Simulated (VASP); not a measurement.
Tl3Ge: equation of state with PBE

Tl3Ge:

```
Tl Ge
1.0
    -2.67217    2.67217    3.95471
     2.67217   -2.67217    3.95471
     2.67217    2.67217   -3.95471
Tl Ge
3 1
Direct
  0.50000 0.50000 0.00000
  0.25000 0.75000 0.50000
  0.75000 0.25000 0.50000
  0.00000 0.00000 0.00000
```

The cell comes from a database or a generator and needn't be the stable form of this composition.

| Item | Value |
| --- | --- |
| Program | VASP 6.6.1 |
| Task | equation of state |
| Functional | PBE |
| Potentials or basis | VASP PAW PBE potentials, release 64 (Tl_d, Ge_d) |
| Cutoff | 520 eV |
| k mesh | 7 × 7 × 7 |
| Occupations | fermi-dirac, width 0.05 eV |
| Spin | no spin polarisation |

| Quantity | Value |
| --- | --- |
| Equilibrium volume | 28.49 Å³/atom |
| Bulk modulus at fixed shape and positions | 32 GPa |
| Pressure derivative of the bulk modulus | 5.4 |

Energy against volume, from the lowest point:
```tsv
volume (Å³/atom)	energy (meV/atom)
26.544	15.47
27.109	7.34
27.674	2.30
28.239	0.00
28.803	0.10
29.368	2.30
29.933	6.38
```

All runs of the series together: 10 min on 1 thread of AMD EPYC 9R45 96-Core Processor (Zen 5) (shared host).

Caveat: the cell was scaled at fixed shape and fractional positions, which overstates the stiffness of a crystal with free parameters, most of all of layers and chains. The run has no spin-orbit coupling, so splittings on Tl are missing.
